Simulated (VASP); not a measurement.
# ScCu3 (Fm-3m) in VASP: further runs, part 2 of 2

VASP 6.6.1.

## (4) Relaxation of cell and atoms, PBEsol+D3(BJ)

This run uses another cell than the first one, of 13.96 Å³/atom.

File INCAR:

```
SYSTEM = ScCu3
PREC = Accurate
ENCUT = 600
EDIFF = 1E-7
ISMEAR = -1
SIGMA = 0.1
LREAL = .False.
LASPH = .True.
NELM = 120
ALGO = Normal
ISIF = 3
LWAVE = .False.
LCHARG = .False.
GGA = PS
IVDW = 12
IBRION = 2
NSW = 80
EDIFFG = -0.005
GGA_COMPAT = .False.
NELMIN = 4
```

File KPOINTS:

```
regular mesh
0
Gamma
  6 6 6
  0 0 0
```

File POSCAR:

```
ScCu3
1.0
    0.0000000000      3.0334725000      3.0334725000
    3.0334725000      0.0000000000      3.0334725000
    3.0334725000      3.0334725000      0.0000000000
Sc Cu
1 3
Direct
    0.0000000000      0.0000000000      0.0000000000
    0.5000000000      0.5000000000      0.5000000000
    0.2500000000      0.2500000000      0.2500000000
    0.7500000000      0.7500000000      0.7500000000
```

Potentials or basis: VASP PAW PBE potentials, release 64 (Sc_sv, Cu).

Run with:

```bash
cat potpaw_PBE.64/Sc_sv/POTCAR potpaw_PBE.64/Cu/POTCAR > POTCAR
mpirun -np 1 vasp_std > vasp.out
```

OUTCAR:

```text
SYSTEM = ScCu3
   PREC = Accurate
   ENCUT = 600
   EDIFF = 1E-7
   ISMEAR = -1
   LREAL = .False.
   LASPH = .True.
   NELM = 120
   ISIF = 3
   GGA = PS
   IVDW = 12
   IBRION = 2
   NSW = 80
   EDIFFG = -0.005
   NELMIN = 4
 IVDW          = 12

 ion  position               nearest neighbor table
   1  0.000  0.000  0.000-   4 2.63   4 2.63   4 2.63   3 2.63   4 2.63   3 2.63   3 2.63   3 2.63
                             2 3.03   2 3.03   2 3.03   2 3.03   2 3.03   2 3.03
   2  0.500  0.500  0.500-   3 2.63   3 2.63   3 2.63   3 2.63   4 2.63   4 2.63   4 2.63   4 2.63
                             1 3.03   1 3.03   1 3.03   1 3.03   1 3.03   1 3.03
   3  0.250  0.250  0.250-   1 2.63   1 2.63   1 2.63   1 2.63   2 2.63   2 2.63   2 2.63   2 2.63

   4  0.750  0.750  0.750-   2 2.63   2 2.63   2 2.63   1 2.63   2 2.63   1 2.63   1 2.63   1 2.63

  LATTYP: Found a face centered cubic cell.
 ALAT       =     6.0669450000

  Lattice vectors:

 A1 = (   0.0000000000,   3.0334725000,   3.0334725000)
 A2 = (   3.0334725000,   0.0000000000,   3.0334725000)
 A3 = (   3.0334725000,   3.0334725000,   0.0000000000)

Analysis of symmetry for initial positions (statically):
=====================================================================
 Subroutine PRICEL returns:
 Original cell was already a primitive cell.

 Routine SETGRP: Setting up the symmetry group for a
 face centered cubic supercell.
[... 139 lines left out ...]
   GGA     = PS    functional components
   LHFCALC =     F    Hartree Fock is set to
   AEXX    =    0.0000 exact exchange contribution
   IVDW    =    12    specifies the selected vdW correction
   LEPSILON=     F    determine dielectric tensor
   LRPA    =     F    only Hartree local field effects (RPA)
 conjugate gradient relaxation of ions
 non-spin polarized calculation
  energy-cutoff  :      600.00
  volume of cell :       55.83
 maximum number of plane-waves:      1892
 NGX is ok and might be reduce to    36
   NGX = 17   NGY = 17   NGZ = 17

--------------------------------------- Ionic step        1  -------------------------------------------

 number of electron      44.0000023 magnetization

 Free energy of the ion-electron system (eV)
  ---------------------------------------------------
  ext. energy  EPLUGINS =         0.00000000
  ---------------------------------------------------
  free energy    TOTEN  =       -20.14071111 eV

  energy without entropy =      -20.05693881  energy(sigma->0) =      -20.09882496

------------------------ aborting loop because EDIFF is reached ----------------------------------------

 Edisp (eV)   -2.01907

 E8    (eV) :    -1.3541
[... 201 lines left out ...]
--------------------------------------- Ionic step        6  -------------------------------------------

 number of electron      43.9999974 magnetization

 Free energy of the ion-electron system (eV)
  ---------------------------------------------------
  ext. energy  EPLUGINS =         0.00000000
  ---------------------------------------------------
  free energy    TOTEN  =       -20.09247929 eV

  energy without entropy =      -20.00953723  energy(sigma->0) =      -20.05100826

 E-fermi :   7.1369     XC(G=0): -12.5228

 val. band max:        7.1154240334   @ k =   0.5000   0.5000   0.0000
 cond. band min:       7.1422675537   @ k =   0.5000   0.3333   0.0000
 fundamental gap:      0.0268435203
 Fermi energy:         7.1368978268

 k-point     1 :       0.0000    0.0000    0.0000
  band No.  band energies     occupation
      1     -41.7238      2.00000
      2     -20.5151      2.00000
      3     -20.5151      2.00000
      4     -20.5151      2.00000
      5      -1.4020      2.00000
      6       2.5078      2.00000
[... 488 lines left out ...]
  FREE ENERGIE OF THE ION-ELECTRON SYSTEM (eV)
  ---------------------------------------------------
  free  energy   TOTEN  =       -22.2482351355 eV

  energy  without entropy=      -22.1652930845  energy(sigma->0) =      -22.20676411

 reached required accuracy - stopping structural energy minimisation
```

OSZICAR:

```text
N       E                     dE             d eps       ncg     rms          rms(c)
DAV:   1     0.407994936753E+03    0.40799E+03   -0.21470E+04   832   0.289E+03
DAV:   2     0.106526041602E+02   -0.39734E+03   -0.39243E+03   832   0.563E+02
DAV:   3    -0.236313846716E+02   -0.34284E+02   -0.33274E+02  1108   0.225E+02
DAV:   4    -0.247435673194E+02   -0.11122E+01   -0.10987E+01  1380   0.371E+01
[... 71 lines left out ...]
DAV:   4    -0.200924819545E+02    0.35814E-05   -0.37266E-05  1244   0.821E-02    0.128E-02
DAV:   5    -0.200924798641E+02    0.20904E-05   -0.64562E-06  1344   0.863E-02    0.587E-03
DAV:   6    -0.200924795864E+02    0.27766E-06   -0.41488E-06  1516   0.581E-02    0.326E-03
DAV:   7    -0.200924793453E+02    0.24111E-06   -0.71509E-07  1152   0.138E-02    0.131E-03
DAV:   8    -0.200924792851E+02    0.60202E-07   -0.70408E-08   436   0.644E-03
   6 F= -.22248235E+02 E0= -.22206764E+02  d E =-.298236E-04
```

Run time: 3.1 min. Hardware: 1 thread of Intel Xeon Platinum 8259CL at 2.50GHz (Skylake/Cascade Lake), shared host; peak memory 0.24 GiB.

Results:

```yaml
Free_energy: -22.2482 eV
Relaxed_volume: 13.08 Å³/atom
Relaxed_cell: a = 4.198 Å, b = 4.198 Å, c = 4.198 Å, α = 60.00°, β = 60.00°, γ = 60.00°
Space_group_after_relaxing_to_0.1_Å: Fm-3m (No. 225)
Energy_gained_by_relaxing: 22.1 meV/atom
Ionic_steps: 6
Pressure_after_relaxing: 0.0 GPa
Band_gap_on_the_k_mesh: zero (bands 22 and 23 overlap by 1.84 eV)
Dispersion_energy_per_atom: -0.539 eV
```

The path:
```
step  energy change (eV)  largest force (eV/Å)  pressure (GPa)  volume (Å³)
   1              0.0000                0.0000           -7.63        55.83
   2             -0.0635                0.0000            4.84        50.63
   3             -0.0885                0.0000           -0.07        52.33
   4             -0.0884                0.0000            0.15        52.26
   5             -0.0884                0.0000           -0.13        52.35
   6             -0.0885                0.0000            0.04        52.32
```

Final structure:
```
Sc Cu
1.0
     0.00000    2.96860    2.96860
     2.96860    0.00000    2.96860
     2.96860    2.96860    0.00000
Sc Cu
1 3
Direct
  0.00000 0.00000 0.00000
  0.50000 0.50000 0.50000
  0.25000 0.25000 0.25000
  0.75000 0.75000 0.75000
```

Levels at points of the mesh, in eV from the Fermi level:
| k point | band 19 | band 20 | band 21 | band 22 | band 23 | band 24 | band 25 | band 26 |
| --- | --- | --- | --- | --- | --- | --- | --- | --- |
| (0.00, 0.00, 0.00) | -2.43 | -2.43 | 0.73 | 0.73 | 0.73 | 2.80 | 2.80 | 5.60 |
| (0.50, 0.00, 0.00) | -2.33 | -2.33 | -1.91 | 0.31 | 0.31 | 2.58 | 2.60 | 2.60 |
| (0.50, 0.50, 0.00) | -2.42 | -2.02 | -1.81 | -0.06 | -0.06 | -0.02 | 2.65 | 2.66 |

Caveat: the PAW data sets were made with another functional, which shifts forces and pressure a little.

## (5) Relaxation of cell and atoms, LDA

This run uses another cell than the first one, of 13.96 Å³/atom.

Changes to INCAR since step 4:

```diff
@@ -13,4 +13,3 @@
 LCHARG = .False.
-GGA = PS
-IVDW = 12
+GGA = CA
 IBRION = 2
```

KPOINTS is that of step 4.

POSCAR is that of step 4.

Potentials or basis: VASP PAW LDA potentials, release 64 (Sc_sv, Cu).

Run with:

```bash
cat potpaw_LDA.64/Sc_sv/POTCAR potpaw_LDA.64/Cu/POTCAR > POTCAR
mpirun -np 1 vasp_std > vasp.out
```

It took 1.8 min on 1 thread of Intel Xeon Platinum 8259CL at 2.50GHz (Skylake/Cascade Lake), shared host; peak memory 0.19 GiB.

Results (log left out):

* Free energy: -21.4767 eV
* Relaxed volume: 13.22 Å³/atom
* Relaxed cell: a = 4.213 Å, b = 4.213 Å, c = 4.213 Å, α = 60.00°, β = 60.00°, γ = 60.00°
* Space group after relaxing (to 0.1 Å): Fm-3m (No. 225)
* Energy gained by relaxing: 15.5 meV/atom
* Ionic steps: 3
* Pressure after relaxing: 0.0 GPa
* Band gap on the k mesh: zero (bands 22 and 23 overlap by 1.78 eV)

Step by step:
```csv
step,energy change (eV),largest force (eV/Å),pressure (GPa),volume (Å³)
1,0.0000,0.0000,-6.36,55.83
2,-0.0456,0.0000,3.80,51.47
3,-0.0618,0.0000,0.04,52.87
```

Final structure:
```
Sc Cu
1.0
     0.00000    2.97898    2.97898
     2.97898    0.00000    2.97898
     2.97898    2.97898    0.00000
Sc Cu
1 3
Direct
  0.00000 0.00000 0.00000
  0.50000 0.50000 0.50000
  0.25000 0.25000 0.25000
  0.75000 0.75000 0.75000
```

Levels at points of the mesh, in eV from the Fermi level:
```csv
k point,band 19,band 20,band 21,band 22,band 23,band 24,band 25,band 26
"(0.00, 0.00, 0.00)",-2.46,-2.46,0.70,0.70,0.70,2.73,2.73,5.43
"(0.50, 0.00, 0.00)",-2.36,-2.36,-1.94,0.30,0.30,2.51,2.53,2.53
"(0.50, 0.50, 0.00)",-2.45,-2.05,-1.84,-0.08,-0.01,-0.01,2.58,2.58
```

## (6) Summary

| task | level | potentials or basis | cell | gap on the mesh (eV) | pressure (GPa) | relaxed volume (Å³/atom) |
| --- | --- | --- | --- | --- | --- | --- |
| single point | LDA | VASP PAW LDA potentials, release 64 (Sc_sv, Cu) | a = 4.204 Å, angles 60.0°, 4 atoms | none | 0.6 | - |
| relaxation of cell and atoms | BLYP+D3(BJ) | VASP PAW PBE potentials, release 64 (Sc_sv, Cu) | relaxed from a = 4.290 Å, angles 60.0°, 4 atoms | none | 0.0 | 13.35 |
| relaxation of cell and atoms | PBEsol+D3(BJ) | VASP PAW PBE potentials, release 64 (Sc_sv, Cu) | relaxed from a = 4.290 Å, angles 60.0°, 4 atoms | none | 0.0 | 13.08 |
| relaxation of cell and atoms | LDA | VASP PAW LDA potentials, release 64 (Sc_sv, Cu) | relaxed from a = 4.290 Å, angles 60.0°, 4 atoms | none | 0.0 | 13.22 |

Alike in all rows: no spin polarisation; k mesh 6 × 6 × 6; cutoff (eV) 600; smearing fermi-dirac 0.1 eV.

Caveats: the PAW data sets were made with another functional, which shifts forces and pressure a little (at least some runs).

Absolute energies hang on the potentials; compare differences alone.
